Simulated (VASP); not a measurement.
# BaAlSi (P-6m2) in VASP: electric field gradients with r2SCAN

Aim: the electric field gradients of BaAlSi with r2SCAN.

Program: VASP 6.6.1. These are calculated values, not measurements. Logs are shortened: lines on timing, memory, paths and dates and some standing lists are left out, and cuts for length are marked.

## Step 1: The cell of the first run

Symmetry: P-6m2, No. 187, hexagonal system. Conventional cell: a = 4.308 Å, b = 4.308 Å, c = 5.226 Å, α = 90.00°, β = 90.00°, γ = 120.00°. Within 4.7 Å of Ba (site symmetry -6m2) lie 6 Al at 3.61 Å and 6 Si at 3.61 Å and 6 Ba at 4.31 Å. Within 3.3 Å of Al (site symmetry -6m2) lie 3 Si at 2.49 Å. Within 3.3 Å of Si (site symmetry -6m2) lie 3 Al at 2.49 Å.

## Step 2: Electric field gradients, r2SCAN, collinear spin

Input file POSCAR:

```
BaAlSi
1.0
    4.3076144190      0.0000000000      0.0000000000
   -2.1538072095      3.7305035166      0.0000000000
    0.0000000000      0.0000000000      5.2258549700
Ba Al Si
1 1 1
Direct
    0.0000000000      0.0000000000      0.0000000000
    0.6666666667      0.3333333333      0.5000000000
    0.3333333333      0.6666666667      0.5000000000
```

Input file INCAR.step1:

```
  PREC = Accurate
  ENCUT = 520
  ISMEAR = -1
  SIGMA = 0.05
  LREAL = F
  LASPH = T
  NELM = 150
  ISPIN = 2
  MAGMOM = 0.2 0.2 0.2
  NBANDS = 20
  GGA = PE
  ALGO = Normal
  EDIFF = 1E-4
  LWAVE = T
  LCHARG = F
```

Input file INCAR.step2:

```
  PREC = Accurate
  ENCUT = 520
  EDIFF = 1E-8
  ISMEAR = -1
  SIGMA = 0.05
  LREAL = F
  LASPH = T
  NELM = 150
  ALGO = Normal
  ISIF = 2
  LWAVE = F
  LCHARG = F
  ISPIN = 2
  MAGMOM = 0.2 0.2 0.2
  LORBIT = 11
  METAGGA = R2SCAN
  LMIXTAU = T
  LEFG = T
  NBANDS = 20
  ISTART = 1
```

Input file KPOINTS:

```
Automatic mesh
0
Gamma
  8 8 6
```

Potentials or basis: VASP PAW PBE potentials, release 64 (Ba_sv, Al, Si).

Started as:

```console
$ cat potpaw_PBE.64/Ba_sv/POTCAR potpaw_PBE.64/Al/POTCAR potpaw_PBE.64/Si/POTCAR > POTCAR
$ cp INCAR.step1 INCAR
$ mpirun -np 1 vasp_std > vasp.out
$ cp INCAR.step2 INCAR
$ mpirun -np 1 vasp_std > vasp.out
```

OUTCAR:

```text
PREC = Accurate
   ENCUT = 520
   EDIFF = 1E-8
   ISMEAR = -1
   LREAL = F
   LASPH = T
   NELM = 150
   ISIF = 2
   ISPIN = 2
   LORBIT = 11
   METAGGA = R2SCAN
   ISTART = 1

 ion  position               nearest neighbor table
   1  0.000  0.000  0.000-   2 3.61   3 3.61   2 3.61   3 3.61   2 3.61   2 3.61   3 3.61   3 3.61
                             2 3.61   2 3.61   3 3.61   3 3.61
   2  0.667  0.333  0.500-   3 2.49   3 2.49   3 2.49   1 3.61   1 3.61   1 3.61   1 3.61   1 3.61
                             1 3.61
   3  0.333  0.667  0.500-   2 2.49   2 2.49   2 2.49   1 3.61   1 3.61   1 3.61   1 3.61   1 3.61
                             1 3.61

  LATTYP: Found a hexagonal cell.
 ALAT       =     4.3076144190
 C/A-ratio  =     1.2131668394

  Lattice vectors:

 A1 = (   4.3076144190,   0.0000000000,   0.0000000000)
 A2 = (  -2.1538072095,   3.7305035166,   0.0000000000)
 A3 = (   0.0000000000,   0.0000000000,   5.2258549700)

Analysis of symmetry for initial positions (statically):
=====================================================================
 Subroutine PRICEL returns:
 Original cell was already a primitive cell.

 Routine SETGRP: Setting up the symmetry group for a
 hexagonal supercell.

 Subroutine GETGRP returns: Found 12 space group operations
 (whereof 12 operations were pure point group operations)
 out of a pool of 24 trial point group operations.

The static configuration has the point symmetry D_3h.

Analysis of symmetry for dynamics (positions and initial velocities):
=====================================================================
 Subroutine PRICEL returns:
 Original cell was already a primitive cell.

 Routine SETGRP: Setting up the symmetry group for a
 hexagonal supercell.

 Subroutine GETGRP returns: Found 12 space group operations
 (whereof 12 operations were pure point group operations)
 out of a pool of 24 trial point group operations.

The dynamic configuration has the point symmetry D_3h.

Analysis of structural, dynamic, and magnetic symmetry:
=====================================================================
 Subroutine PRICEL returns:
 Original cell was already a primitive cell.

 Routine SETGRP: Setting up the symmetry group for a
 hexagonal supercell.

 Subroutine GETGRP returns: Found 12 space group operations
 (whereof 12 operations were pure point group operations)
 out of a pool of 24 trial point group operations.

The overall configuration has the point symmetry D_3h.

 Subroutine INISYM returns: Found 12 space group operations
 (whereof 12 operations are pure point group operations),
 and found     1 'primitive' translations

----------------------------------------------------------------------------------------

                                     Primitive cell

  volume of cell :      83.9772

  direct lattice vectors                    reciprocal lattice vectors
     4.307614419  0.000000000  0.000000000     0.232147055  0.134030165  0.000000000
    -2.153807210  3.730503517  0.000000000     0.000000000  0.268060329  0.000000000
     0.000000000  0.000000000  5.225854970     0.000000000  0.000000000  0.191356248

  length of vectors
     4.307614419  4.307614419  5.225854970     0.268060329  0.268060329  0.191356248

  position of ions in fractional coordinates (direct lattice)
     0.000000000  0.000000000  0.000000000
     0.666666667  0.333333333  0.500000000
     0.333333333  0.666666667  0.500000000

  ion indices of the primitive-cell ions
   primitive index   ion index
                 1           1
                 2           2
                 3           3

----------------------------------------------------------------------------------------

 KPOINTS: Automatic mesh

[... 74 lines left out ...]
   ISYM   =      2    0-nonsym 1-usesym 2-fastsym
   POTIM  = 0.5000    time-step for ionic-motion
   TEBEG  =    0.0;   TEEND  =   0.0 temperature during run
   PSTRESS=    0.0 pullay stress
   NELECT =      17.0000    total number of electrons
   NUPDOWN=      -1.0000    fix difference up-down
   EMIN   =  10.00;   EMAX   =-10.00  energy-range for DOS
   EFERMI =   0.00;   METHOD = LEGACY
   ISMEAR =    -1;   SIGMA  =   0.05  broadening in eV -4-tet -1-fermi 0-gaus
   EFERMI_NEDOS =   21; number of points for ismear=-14 and -15
   IALGO  =     38    algorithm
   IMIX   =      4    mixing-type and parameters
     AMIX     =   0.40;   BMIX     =  1.00
     AMIX_MAG =   1.60;   BMIX_MAG =  1.00
  volume/ion in A,a.u.               =      27.99       188.90
  Fermi-wavevector in a.u.,A,eV,Ry     =   0.961252  1.816503 12.571857  0.924005
  Thomas-Fermi vector in A             =   2.090608
   LORBIT       =     11    0 simple, 1 ext, 2 COOP (PROOUT), +10 PAW based schemes
   METAGGA = R2SCAN    functional components
   LHFCALC =     F    Hartree Fock is set to
   AEXX    =    0.0000 exact exchange contribution
   IVDW    =     0    specifies the selected vdW correction
   LEPSILON=     F    determine dielectric tensor
   LRPA    =     F    only Hartree local field effects (RPA)
 spin polarized calculation
  energy-cutoff  :      520.00
  volume of cell :       83.98
 maximum number of plane-waves:      2280
   NGX = 17   NGY = 17   NGZ = 19

 number of electron      17.0000001 magnetization      -0.0000014

 number of electron      17.0000001 magnetization       0.0000003

 Free energy of the ion-electron system (eV)
  ---------------------------------------------------
  ext. energy  EPLUGINS =         0.00000000
  ---------------------------------------------------
  free energy    TOTEN  =       -43.30919397 eV

  energy without entropy =      -43.29797643  energy(sigma->0) =      -43.30358520

 E-fermi :   4.3162     XC(G=0):  -9.4578

 val. band max:        4.3045520849   @ k =   0.1250  -0.0000   0.0000
 cond. band min:       4.3788297596   @ k =   0.2500   0.1250   0.3333
 fundamental gap:      0.0742776746
 Fermi energy:         4.3162143188

 spin component 1

 k-point     1 :       0.0000    0.0000    0.0000
  band No.  band energies     occupation
      1     -24.6274      1.00000
      2      -9.5393      1.00000
      3      -9.2233      1.00000
      4      -9.2233      1.00000
      5      -5.4794      1.00000
      6       2.5886      1.00000
[... 541 lines left out ...]
     19      13.2006      0.00000
     20      13.2722      0.00000

 [... further k-points ...]

 spin component 2

 k-point     1 :       0.0000    0.0000    0.0000
  band No.  band energies     occupation
      1     -24.6274      1.00000
      2      -9.5393      1.00000
      3      -9.2233      1.00000
      4      -9.2233      1.00000
      5      -5.4794      1.00000
      6       2.5886      1.00000
[... 541 lines left out ...]
     19      13.2006      0.00000
     20      13.2722      0.00000

 [... further k-points ...]

------------------------ aborting loop because EDIFF is reached ----------------------------------------

  FORCE on cell =-STRESS in cart. coord.  units (eV):
  Direction    XX          YY          ZZ          XY          YZ          ZX
  --------------------------------------------------------------------------------------
  -------------------------------------------------------------------------------------
  Total        0.0081253      0.0081253      0.0127468      0.0000000      0.0000000      0.0000000
  in kB        0.1550201      0.1550201      0.2431924      0.0000000      0.0000000      0.0000000
  external PRESSURE =       0.1844109 kB  Pullay stress =       0.0000000 kB

 VOLUME and BASIS-vectors are now :
 -----------------------------------------------------------------------------
  energy-cutoff  :      520.00
  volume of cell :       83.98
      direct lattice vectors                 reciprocal lattice vectors
     4.307614419  0.000000000  0.000000000     0.232147055  0.134030165  0.000000000
    -2.153807210  3.730503517  0.000000000     0.000000000  0.268060329  0.000000000
     0.000000000  0.000000000  5.225854970     0.000000000  0.000000000  0.191356248

 POSITION                                       TOTAL-FORCE (eV/Angst)
 -----------------------------------------------------------------------------------
      0.00000      0.00000      0.00000         0.000000     -0.000000      0.000000
      2.15381      1.24350      2.61293        -0.000000     -0.000000      0.000000
     -0.00000      2.48700      2.61293        -0.000000      0.000000      0.000000
 -----------------------------------------------------------------------------------
    total drift:                                0.000001     -0.000000     -0.000000

  FREE ENERGIE OF THE ION-ELECTRON SYSTEM (eV)
  ---------------------------------------------------
  free  energy   TOTEN  =       -43.3091939684 eV

  energy  without entropy=      -43.2979764308  energy(sigma->0) =      -43.30358520

 Electric field gradients (V/A^2)
---------------------------------------------------------------------
 ion       V_xx      V_yy      V_zz      V_xy      V_xz      V_yz
---------------------------------------------------------------------
   1       8.945     8.946   -17.891     0.000     0.000    -0.000
   2      -2.707    -2.707     5.414     0.000    -0.000     0.000
   3      -1.687    -1.686     3.373     0.000     0.000    -0.000
---------------------------------------------------------------------

 Electric field gradients after diagonalization (V/A^2)
 (convention: |V_zz| > |V_xx| > |V_yy|)
----------------------------------------------------------------------
 ion       V_xx      V_yy      V_zz     asymmetry (V_yy - V_xx)/ V_zz
----------------------------------------------------------------------
   1       8.946     8.945   -17.891       0.000
   2      -2.707    -2.707     5.414       0.000
   3      -1.687    -1.686     3.373       0.000
----------------------------------------------------------------------

           NMR quadrupolar parameters

 Cq : quadrupolar parameter    Cq=e*Q*V_zz/h
 eta: asymmetry parameters     (V_yy - V_xx)/ V_zz
 Q  : nuclear electric quadrupole moment in mb (millibarn)
----------------------------------------------------------------------
 ion       Cq(MHz)       eta       Q (mb)
----------------------------------------------------------------------
   1      -0.043       0.000       1.000
   2       0.013       0.000       1.000
   3       0.008       0.000       1.000
----------------------------------------------------------------------

 total charge

# of ion       s       p       d       tot
------------------------------------------
    1        2.022   5.607   0.339   7.968
    2        0.418   0.409   0.000   0.827
    3        0.752   0.923   0.000   1.675
--------------------------------------------------
tot          3.192   6.939   0.339  10.470

 magnetization (x)

# of ion       s       p       d       tot
------------------------------------------
    1       -0.000   0.000   0.000   0.000
    2        0.000   0.000   0.000   0.000
    3        0.000  -0.000   0.000  -0.000
--------------------------------------------------
tot         -0.000   0.000   0.000   0.000
```

Wall time 15 min (1 thread of Oxide Virtual Turin-like, shared host); peak memory 0.29 GiB.

Results:

```
Free energy                                           : -43.3092 eV
Pressure                                              : 0.0 GPa
Net moment                                            : 0.00 μB per cell
Largest electric field gradient by atom               : Ba -17.9; Al +5.4; Si +3.4 V/Å²
Valence electrons inside the program's atomic spheres : Ba 7.97; Al 0.83; Si 1.68
```

Levels at points of the mesh, in eV from the Fermi level:
Spin up:
| k point | band 7 | band 8 | band 9 | band 10 | band 11 | band 12 |
| --- | --- | --- | --- | --- | --- | --- |
| (0.00, 0.00, 0.00) | -1.28 | -1.28 | -0.29 | 1.01 | 2.77 | 2.77 |
| (0.50, 0.00, 0.00) | -2.05 | -1.98 | -0.47 | 1.22 | 2.57 | 2.83 |
| (0.00, 0.00, 0.50) | -1.02 | -1.02 | 1.46 | 1.55 | 1.55 | 2.23 |
| (0.50, 0.00, 0.50) | -2.49 | -1.54 | -0.69 | 1.14 | 3.33 | 4.15 |
Spin down:
| k point | band 5 | band 6 | band 7 | band 8 | band 9 | band 10 | band 11 | band 12 | band 13 | band 14 |
| --- | --- | --- | --- | --- | --- | --- | --- | --- | --- | --- |
| (0.00, 0.00, 0.00) | -9.80 | -1.73 | -1.28 | -1.28 | -0.29 | 1.01 | 2.77 | 2.77 | 4.03 | 4.03 |
| (0.50, 0.00, 0.00) | -7.96 | -5.91 | -2.05 | -1.98 | -0.47 | 1.22 | 2.57 | 2.83 | 4.12 | 5.67 |
| (0.00, 0.00, 0.50) | -9.04 | -3.69 | -1.02 | -1.02 | 1.46 | 1.55 | 1.55 | 2.23 | 2.39 | 2.39 |
| (0.50, 0.00, 0.50) | -8.25 | -5.49 | -2.49 | -1.54 | -0.69 | 1.14 | 3.33 | 4.15 | 5.40 | 5.83 |

Electric field gradients, principal values (V/Å²):
```tsv
atom	least	middle	greatest (by size)
1 Ba	8.945	8.946	-17.891
2 Al	-2.707	-2.707	5.414
3 Si	-1.686	-1.687	3.373
```

Caveat: without QUAD_EFG the Cq values of the log hold for a quadrupole moment of 1 mb, not for the nuclei; the PAW data sets were made with another functional, which shifts forces and pressure a little; spin-orbit coupling is left out, which moves the levels of the heavy elements.
